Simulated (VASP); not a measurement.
# LiInPt (P-6m2) in VASP: a series of runs

Aim: see how the results for LiInPt move with the level of theory and the settings. Levels: PBEsol, LDA, BLYP+D3(BJ). Tasks: single point, relaxation of cell and atoms.

Program: VASP 6.6.1. These are calculated values, not measurements. Logs are shortened: lines on timing, memory, paths and dates and some standing lists are left out, and cuts for length are marked.

### 1 The cell of the first run

The structure is hexagonal, space group P-6m2 (No. 187). Conventional cell: a = 4.376 Å, b = 4.376 Å, c = 2.848 Å, α = 90.00°, β = 90.00°, γ = 120.00°. Within 3.3 Å of Li (site symmetry -6m2) lie 3 Pt at 2.53 Å and 2 Li at 2.85 Å and 6 In at 2.90 Å. Within 3.8 Å of In (site symmetry -6m2) lie 2 In at 2.85 Å and 6 Pt at 2.90 Å and 6 Li at 2.90 Å. Within 3.3 Å of Pt (site symmetry -6m2) lie 3 Li at 2.53 Å and 2 Pt at 2.85 Å and 6 In at 2.90 Å.

### 2 Single point, PBEsol

Contents of INCAR:

```
  PREC = Accurate
  ENCUT = 520
  EDIFF = 1E-6
  ISMEAR = -1
  SIGMA = 0.1
  LREAL = F
  LASPH = T
  NELM = 60
  ALGO = Normal
  ISIF = 2
  LWAVE = F
  LCHARG = F
  GGA = PS
  NBANDS = 20
```

Contents of KPOINTS:

```
regular mesh
0
Gamma
  8 8 11
```

Contents of POSCAR:

```
LiInPt
1.0
    4.3757405817      0.0000000000      0.0000000000
   -2.1878702909      3.7895025042      0.0000000000
    0.0000000000      0.0000000000      2.8479686602
Li In Pt
1 1 1
Direct
    0.0000000000      0.0000000000      0.0000000000
    0.3333333333      0.6666666667      0.5000000000
    0.6666666667      0.3333333333      0.0000000000
```

Potentials or basis: VASP PAW PBE potentials, release 64 (Li_sv, In_d, Pt).

Started as:

```console
$ cat potpaw_PBE.64/Li_sv/POTCAR potpaw_PBE.64/In_d/POTCAR potpaw_PBE.64/Pt/POTCAR > POTCAR
$ mpirun -np 1 vasp_std > vasp.out
```

OUTCAR:

```text
PREC = Accurate
   ENCUT = 520
   EDIFF = 1E-6
   ISMEAR = -1
   LREAL = F
   LASPH = T
   NELM = 60
   ISIF = 2
   GGA = PS

 ion  position               nearest neighbor table
   1  0.000  0.000  0.000-   3 2.53   3 2.53   3 2.53   2 2.90   2 2.90   2 2.90   2 2.90   2 2.90
                             2 2.90
   2  0.333  0.667  0.500-   3 2.90   3 2.90   1 2.90   1 2.90   3 2.90   3 2.90   1 2.90   1 2.90
                             1 2.90   1 2.90   3 2.90   3 2.90
   3  0.667  0.333  0.000-   1 2.53   1 2.53   1 2.53   2 2.90   2 2.90   2 2.90   2 2.90   2 2.90
                             2 2.90

  LATTYP: Found a hexagonal cell.
 ALAT       =     4.3757405817
 C/A-ratio  =     0.6508540913

  Lattice vectors:

 A1 = (   4.3757405817,   0.0000000000,   0.0000000000)
 A2 = (  -2.1878702909,   3.7895025042,   0.0000000000)
 A3 = (   0.0000000000,   0.0000000000,   2.8479686602)

Analysis of symmetry for initial positions (statically):
=====================================================================
 Subroutine PRICEL returns:
 Original cell was already a primitive cell.

 Routine SETGRP: Setting up the symmetry group for a
 hexagonal supercell.

 Subroutine GETGRP returns: Found 12 space group operations
 (whereof 12 operations were pure point group operations)
 out of a pool of 24 trial point group operations.

The static configuration has the point symmetry D_3h.

Analysis of symmetry for dynamics (positions and initial velocities):
=====================================================================
 Subroutine PRICEL returns:
 Original cell was already a primitive cell.

 Routine SETGRP: Setting up the symmetry group for a
 hexagonal supercell.

 Subroutine GETGRP returns: Found 12 space group operations
 (whereof 12 operations were pure point group operations)
 out of a pool of 24 trial point group operations.

The dynamic configuration has the point symmetry D_3h.

 Subroutine INISYM returns: Found 12 space group operations
 (whereof 12 operations are pure point group operations),
 and found     1 'primitive' translations

----------------------------------------------------------------------------------------

                                     Primitive cell

  volume of cell :      47.2247

  direct lattice vectors                    reciprocal lattice vectors
     4.375740582  0.000000000  0.000000000     0.228532744  0.131943441  0.000000000
    -2.187870291  3.789502504  0.000000000     0.000000000  0.263886882  0.000000000
     0.000000000  0.000000000  2.847968660     0.000000000  0.000000000  0.351127459

  length of vectors
     4.375740582  4.375740582  2.847968660     0.263886882  0.263886882  0.351127459

  position of ions in fractional coordinates (direct lattice)
     0.000000000  0.000000000  0.000000000
     0.333333333  0.666666667  0.500000000
     0.666666667  0.333333333  0.000000000

  ion indices of the primitive-cell ions
   primitive index   ion index
                 1           1
                 2           2
                 3           3

----------------------------------------------------------------------------------------

 KPOINTS: regular mesh

Automatic generation of k-mesh.
 Grid dimensions read from file:
 generate k-points for:    8    8   11

 Generating k-lattice:

  Cartesian coordinates                     Fractional coordinates (reciprocal lattice)
     0.028566593  0.016492930  0.000000000     0.125000000 -0.000000000  0.000000000
     0.000000000  0.032985860  0.000000000     0.000000000  0.125000000  0.000000000
     0.000000000  0.000000000  0.031920678     0.000000000  0.000000000  0.090909091

  Length of vectors
     0.032985860  0.032985860  0.031920678

  Shift w.r.t. Gamma in fractional coordinates (k-lattice)
     0.000000000  0.000000000  0.000000000

 Subroutine IBZKPT returns following result:
 ===========================================

 Found     60 irreducible k-points:

 Following reciprocal coordinates:
            Coordinates               Weight
  0.000000  0.000000  0.000000      1.000000
  0.125000 -0.000000  0.000000      6.000000
  0.250000 -0.000000  0.000000      6.000000
  0.375000  0.000000  0.000000      6.000000
  0.500000 -0.000000  0.000000      3.000000
  0.125000  0.125000  0.000000      6.000000
[... 16 lines left out ...]
  0.250000 -0.000000  0.181818     12.000000
  0.375000  0.000000  0.181818     12.000000
 [... further k-points ...]
   k-points           NKPTS =     60   k-points in BZ     NKDIM =     60   number of bands    NBANDS=     20
   number of dos      NEDOS =    301   number of ions     NIONS =      3
   total plane-waves  NPLWV =  31104
   dimension x,y,z NGX =    36 NGY =   36 NGZ =   24
   dimension x,y,z NGXF=    72 NGYF=   72 NGZF=   48
   ions per type =               1   1   1
   NGX,Y,Z   is equivalent  to a cutoff of  13.68, 13.68, 14.01 a.u.
   NGXF,Y,Z  is equivalent  to a cutoff of  27.35, 27.35, 28.02 a.u.
 SYSTEM =  unknown system
   PREC   = accura    normal or accurate (medium, high low for compatibility)
   ISTART =      0    job   : 0-new  1-cont  2-samecut
   ICHARG =      2    charge: 1-file 2-atom 10-const
   ISPIN  =      1    spin polarized calculation?
   LNONCOLLINEAR =      F non collinear calculations
   LSORBIT =      F    spin-orbit coupling
   LASPH  =      T    aspherical Exc in radial PAW
   ENCUT  =  520.0 eV  38.22 Ry    6.18 a.u.   8.14  8.14  5.30*2*pi/ulx,y,z
   NELM   =     60;   NELMIN=  2; NELMDL= -5     # of ELM steps
   EDIFF  = 0.1E-05   stopping-criterion for ELM
   LREAL  =      F    real-space projection
[... 7 lines left out ...]
   TEBEG  =    0.0;   TEEND  =   0.0 temperature during run
   PSTRESS=    0.0 pullay stress
   NELECT =      26.0000    total number of electrons
   NUPDOWN=      -1.0000    fix difference up-down
   EMIN   =  10.00;   EMAX   =-10.00  energy-range for DOS
   EFERMI =   0.00;   METHOD = LEGACY
   ISMEAR =    -1;   SIGMA  =   0.10  broadening in eV -4-tet -1-fermi 0-gaus
   EFERMI_NEDOS =   21; number of points for ismear=-14 and -15
   IALGO  =     38    algorithm
   IMIX   =      4    mixing-type and parameters
     AMIX     =   0.40;   BMIX     =  1.00
     AMIX_MAG =   1.60;   BMIX_MAG =  1.00
  volume/ion in A,a.u.               =      15.74       106.23
  Fermi-wavevector in a.u.,A,eV,Ry     =   1.341764  2.535567 24.495003  1.800332
  Thomas-Fermi vector in A             =   2.469972
   LORBIT       =      0    0 simple, 1 ext, 2 COOP (PROOUT), +10 PAW based schemes
   GGA     = PS    functional components
   LHFCALC =     F    Hartree Fock is set to
   AEXX    =    0.0000 exact exchange contribution
   IVDW    =     0    specifies the selected vdW correction
   LEPSILON=     F    determine dielectric tensor
   LRPA    =     F    only Hartree local field effects (RPA)
 non-spin polarized calculation
  energy-cutoff  :      520.00
  volume of cell :       47.22
 maximum number of plane-waves:      1294
 NGX is ok and might be reduce to    36
   NGX = 17   NGY = 17   NGZ = 11

 number of electron      26.0000005 magnetization

 Free energy of the ion-electron system (eV)
  ---------------------------------------------------
  ext. energy  EPLUGINS =         0.00000000
  ---------------------------------------------------
  free energy    TOTEN  =       -13.49152241 eV

  energy without entropy =      -13.46736367  energy(sigma->0) =      -13.47944304

 E-fermi :   8.4830     XC(G=0): -11.4938

 val. band max:        8.4681207813   @ k =   0.2500   0.1250   0.4545
 cond. band min:       8.5379565173   @ k =   0.1250   0.1250   0.1818
 fundamental gap:      0.0698357359
 Fermi energy:         8.4830394040

 k-point     1 :       0.0000    0.0000    0.0000
  band No.  band energies     occupation
      1     -36.6470      2.00000
      2      -6.6355      2.00000
      3      -6.0342      2.00000
      4      -6.0342      2.00000
      5      -5.8146      2.00000
      6      -5.8146      2.00000
[... 12 lines left out ...]
     19      16.8749      0.00000
     20      23.8060      0.00000

 k-point     2 :       0.1250   -0.0000    0.0000
  band No.  band energies     occupation
      1     -36.6469      2.00000
      2      -6.6333      2.00000
      3      -6.0393      2.00000
      4      -6.0293      2.00000
      5      -5.8153      2.00000
      6      -5.8147      2.00000
[... 12 lines left out ...]
     19      17.1522      0.00000
     20      23.5523      0.00000

 k-point     3 :       0.2500   -0.0000    0.0000
  band No.  band energies     occupation
      1     -36.6466      2.00000
      2      -6.6283      2.00000
      3      -6.0514      2.00000
      4      -6.0174      2.00000
      5      -5.8171      2.00000
      6      -5.8151      2.00000
[... 12 lines left out ...]
     19      18.1834      0.00000
     20      23.0026      0.00000

 k-point     4 :       0.3750    0.0000    0.0000
  band No.  band energies     occupation
      1     -36.6464      2.00000
      2      -6.6233      2.00000
      3      -6.0630      2.00000
      4      -6.0055      2.00000
      5      -5.8188      2.00000
      6      -5.8155      2.00000
[... 12 lines left out ...]
     19      20.5823      0.00000
     20      22.0031      0.00000

 k-point     5 :       0.5000   -0.0000    0.0000
  band No.  band energies     occupation
      1     -36.6463      2.00000
      2      -6.6213      2.00000
      3      -6.0677      2.00000
      4      -6.0006      2.00000
      5      -5.8196      2.00000
      6      -5.8157      2.00000
[... 12 lines left out ...]
     19      20.2377      0.00000
     20      20.8819      0.00000
[... 353 lines left out ...]
      6      -5.9640      2.00000
[... 12 lines left out ...]
     19      16.4782      0.00000
     20      22.3955      0.00000

 k-point    22 :       0.1250   -0.0000    0.1818
  band No.  band energies     occupation
      1     -36.6424      2.00000
      2      -6.3396      2.00000
      3      -6.0246      2.00000
      4      -6.0172      2.00000
      5      -5.9659      2.00000
      6      -5.9639      2.00000
[... 12 lines left out ...]
     19      16.9722      0.00000
     20      21.4351      0.00000

 k-point    23 :       0.2500   -0.0000    0.1818
  band No.  band energies     occupation
      1     -36.6422      2.00000
      2      -6.3335      2.00000
      3      -6.0298      2.00000
      4      -6.0032      2.00000
      5      -5.9694      2.00000
      6      -5.9637      2.00000
[... 12 lines left out ...]
     19      18.2411      0.00000
     20      20.7695      0.00000

 k-point    24 :       0.3750    0.0000    0.1818
  band No.  band energies     occupation
      1     -36.6419      2.00000
      2      -6.3277      2.00000
      3      -6.0362      2.00000
      4      -5.9890      2.00000
      5      -5.9713      2.00000
      6      -5.9637      2.00000
[... 12 lines left out ...]
     19      18.5611      0.00000
     20      20.9985      0.00000

 [... further k-points ...]
[... 5 lines left out ...]
  --------------------------------------------------------------------------------------
  -------------------------------------------------------------------------------------
  Total       -0.0017945     -0.0017945     -0.0251557      0.0000000      0.0000000     -0.0000000
  in kB       -0.0608822     -0.0608822     -0.8534491      0.0000000      0.0000000     -0.0000000
  external PRESSURE =      -0.3250711 kB  Pullay stress =       0.0000000 kB

 VOLUME and BASIS-vectors are now :
 -----------------------------------------------------------------------------
  energy-cutoff  :      520.00
  volume of cell :       47.22
      direct lattice vectors                 reciprocal lattice vectors
     4.375740582  0.000000000  0.000000000     0.228532744  0.131943441  0.000000000
    -2.187870291  3.789502504  0.000000000     0.000000000  0.263886882  0.000000000
     0.000000000  0.000000000  2.847968660     0.000000000  0.000000000  0.351127459

 POSITION                                       TOTAL-FORCE (eV/Angst)
 -----------------------------------------------------------------------------------
      0.00000      0.00000      0.00000        -0.000000      0.000000      0.000000
     -0.00000      2.52634      1.42398         0.000000      0.000000      0.000000
      2.18787      1.26317      0.00000        -0.000000      0.000000      0.000000
 -----------------------------------------------------------------------------------
    total drift:                               -0.000000      0.000000     -0.000000

  FREE ENERGIE OF THE ION-ELECTRON SYSTEM (eV)
  ---------------------------------------------------
  free  energy   TOTEN  =       -13.4915224098 eV

  energy  without entropy=      -13.4673636685  energy(sigma->0) =      -13.47944304
```

Wall time 53 s (1 thread of Oxide Virtual Turin-like, shared host); peak memory 0.19 GiB.

What came out:

| Quantity | Value |
| --- | --- |
| Free energy | -13.4915 eV |
| Band gap on the k mesh | zero (band 13 reaches 11.81 eV, above the bottom of band 14 at 6.81 eV) |

Levels at points of the mesh, in eV from the Fermi level:
```tsv
k point	band 11	band 12	band 13	band 14	band 15	band 16
(0.00, 0.00, 0.00)	-1.65	-1.65	2.15	2.15	3.17	4.64
(0.50, 0.00, 0.00)	-2.92	-1.82	-1.64	-1.52	3.66	10.16
```

Caveat: the cutoff is under 1.25 times the usual one of these potentials, so pressure, stress and relaxed cells hold a basis-set (Pulay) error; the PAW data sets were made with another functional, which shifts forces and pressure a little; spin-orbit coupling is left out, which moves the levels of the heavy elements.

(Part 1 of 2 ends here.)
